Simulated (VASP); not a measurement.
# InCuGeSe4: equation of state with PBE

The system is InCuGeSe4.

```
In Se Ge Cu
1.0
    -2.94610    2.94610    5.39346
     2.94610   -2.94610    5.39346
     2.94610    2.94610   -5.39346
In Se Ge Cu
1 4 1 1
Direct
  0.75000 0.25000 0.50000
  0.87893 0.38185 0.03097
  0.35088 0.84796 0.96903
  0.61815 0.64912 0.49708
  0.15204 0.12107 0.50292
  0.50000 0.50000 0.00000
  0.25000 0.75000 0.50000
```

The cell comes from a database or a generator and needn't be the stable form of this composition.

```yaml
Program: VASP 6.6.1
Task: equation of state
Functional: PBE
Potentials_or_basis: VASP PAW PBE potentials, release 64 (In_d, Se, Ge_d, Cu)
Cutoff: 520 eV
k_mesh: 7 × 7 × 7
Occupations: fermi-dirac, width 0.05 eV
Spin: no spin polarisation
```

```yaml
Equilibrium_volume: 26.80 Å³/atom
Bulk_modulus_at_fixed_shape_and_positions: 52 GPa
Pressure_derivative_of_the_bulk_modulus: "4.8 (rough: it moves with the points fitted)"
```

Energy against volume, from the lowest point:
| volume (Å³/atom) | energy (meV/atom) |
| --- | --- |
| 25.145 | 18.73 |
| 25.680 | 8.23 |
| 26.215 | 2.15 |
| 26.750 | 0.00 |
| 27.285 | 1.34 |

All runs of the series together: 46 min on 1 thread of Intel(R) Xeon(R) 6975P-C (Granite Rapids), with other jobs on the host.

Caveat: the cell was scaled at fixed shape and fractional positions, which overstates the stiffness of a crystal with free parameters, most of all of layers and chains; the run has no spin polarisation.
